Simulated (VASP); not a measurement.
Wanted: the native input for a VASP 6.6.1 run.

- Task: single point
- Functional: PBE
- Potentials or basis: VASP PAW PBE potentials, release 64 (Lu, As)
- Cutoff: 520 eV
- k mesh: 8 × 8 × 8
- Occupations: gaussian, width 0.015 eV
- Spin: no spin polarisation
- Further INCAR settings: ALGO = Fast; EDIFF = 1e-06

The structure of LuAs lies in POSCAR:

```
LuAs
1.0
    0.0000000000      2.8381907470      2.8381907470
    2.8381907470      0.0000000000      2.8381907470
    2.8381907470      2.8381907470      0.0000000000
Lu As
1 1
Direct
    0.5000000000      0.5000000000      0.5000000000
    0.0000000000      0.0000000000      0.0000000000
```

The cell is a database's computed one.

These files were run (other wordings do the same):

INCAR

```
SYSTEM = LuAs
PREC = Accurate
ENCUT = 520
EDIFF = 1E-6
ISMEAR = 0
SIGMA = 0.015
LREAL = .FALSE.
LASPH = .TRUE.
NELM = 100
ALGO = Fast
ISIF = 2
LWAVE = .FALSE.
LCHARG = .TRUE.
GGA = PE
LELF = .TRUE.
LVHAR = .TRUE.
```

KPOINTS

```
Automatic mesh
0
G
  8 8 8
  0 0 0
```

Potentials or basis: VASP PAW PBE potentials, release 64 (Lu, As).

Launch:

```bash
$ cat potpaw_PBE.64/Lu/POTCAR potpaw_PBE.64/As/POTCAR > POTCAR
$ mpirun -np 1 vasp_std > vasp.out
```

It gave:

- Pressure: 1.2 GPa
- Band gap on the k mesh: none (metal or under the smearing width)

It took 34 s on 1 thread of Intel(R) Xeon(R) 6975P-C (Granite Rapids) (shared host), peak memory 0.19 GiB.
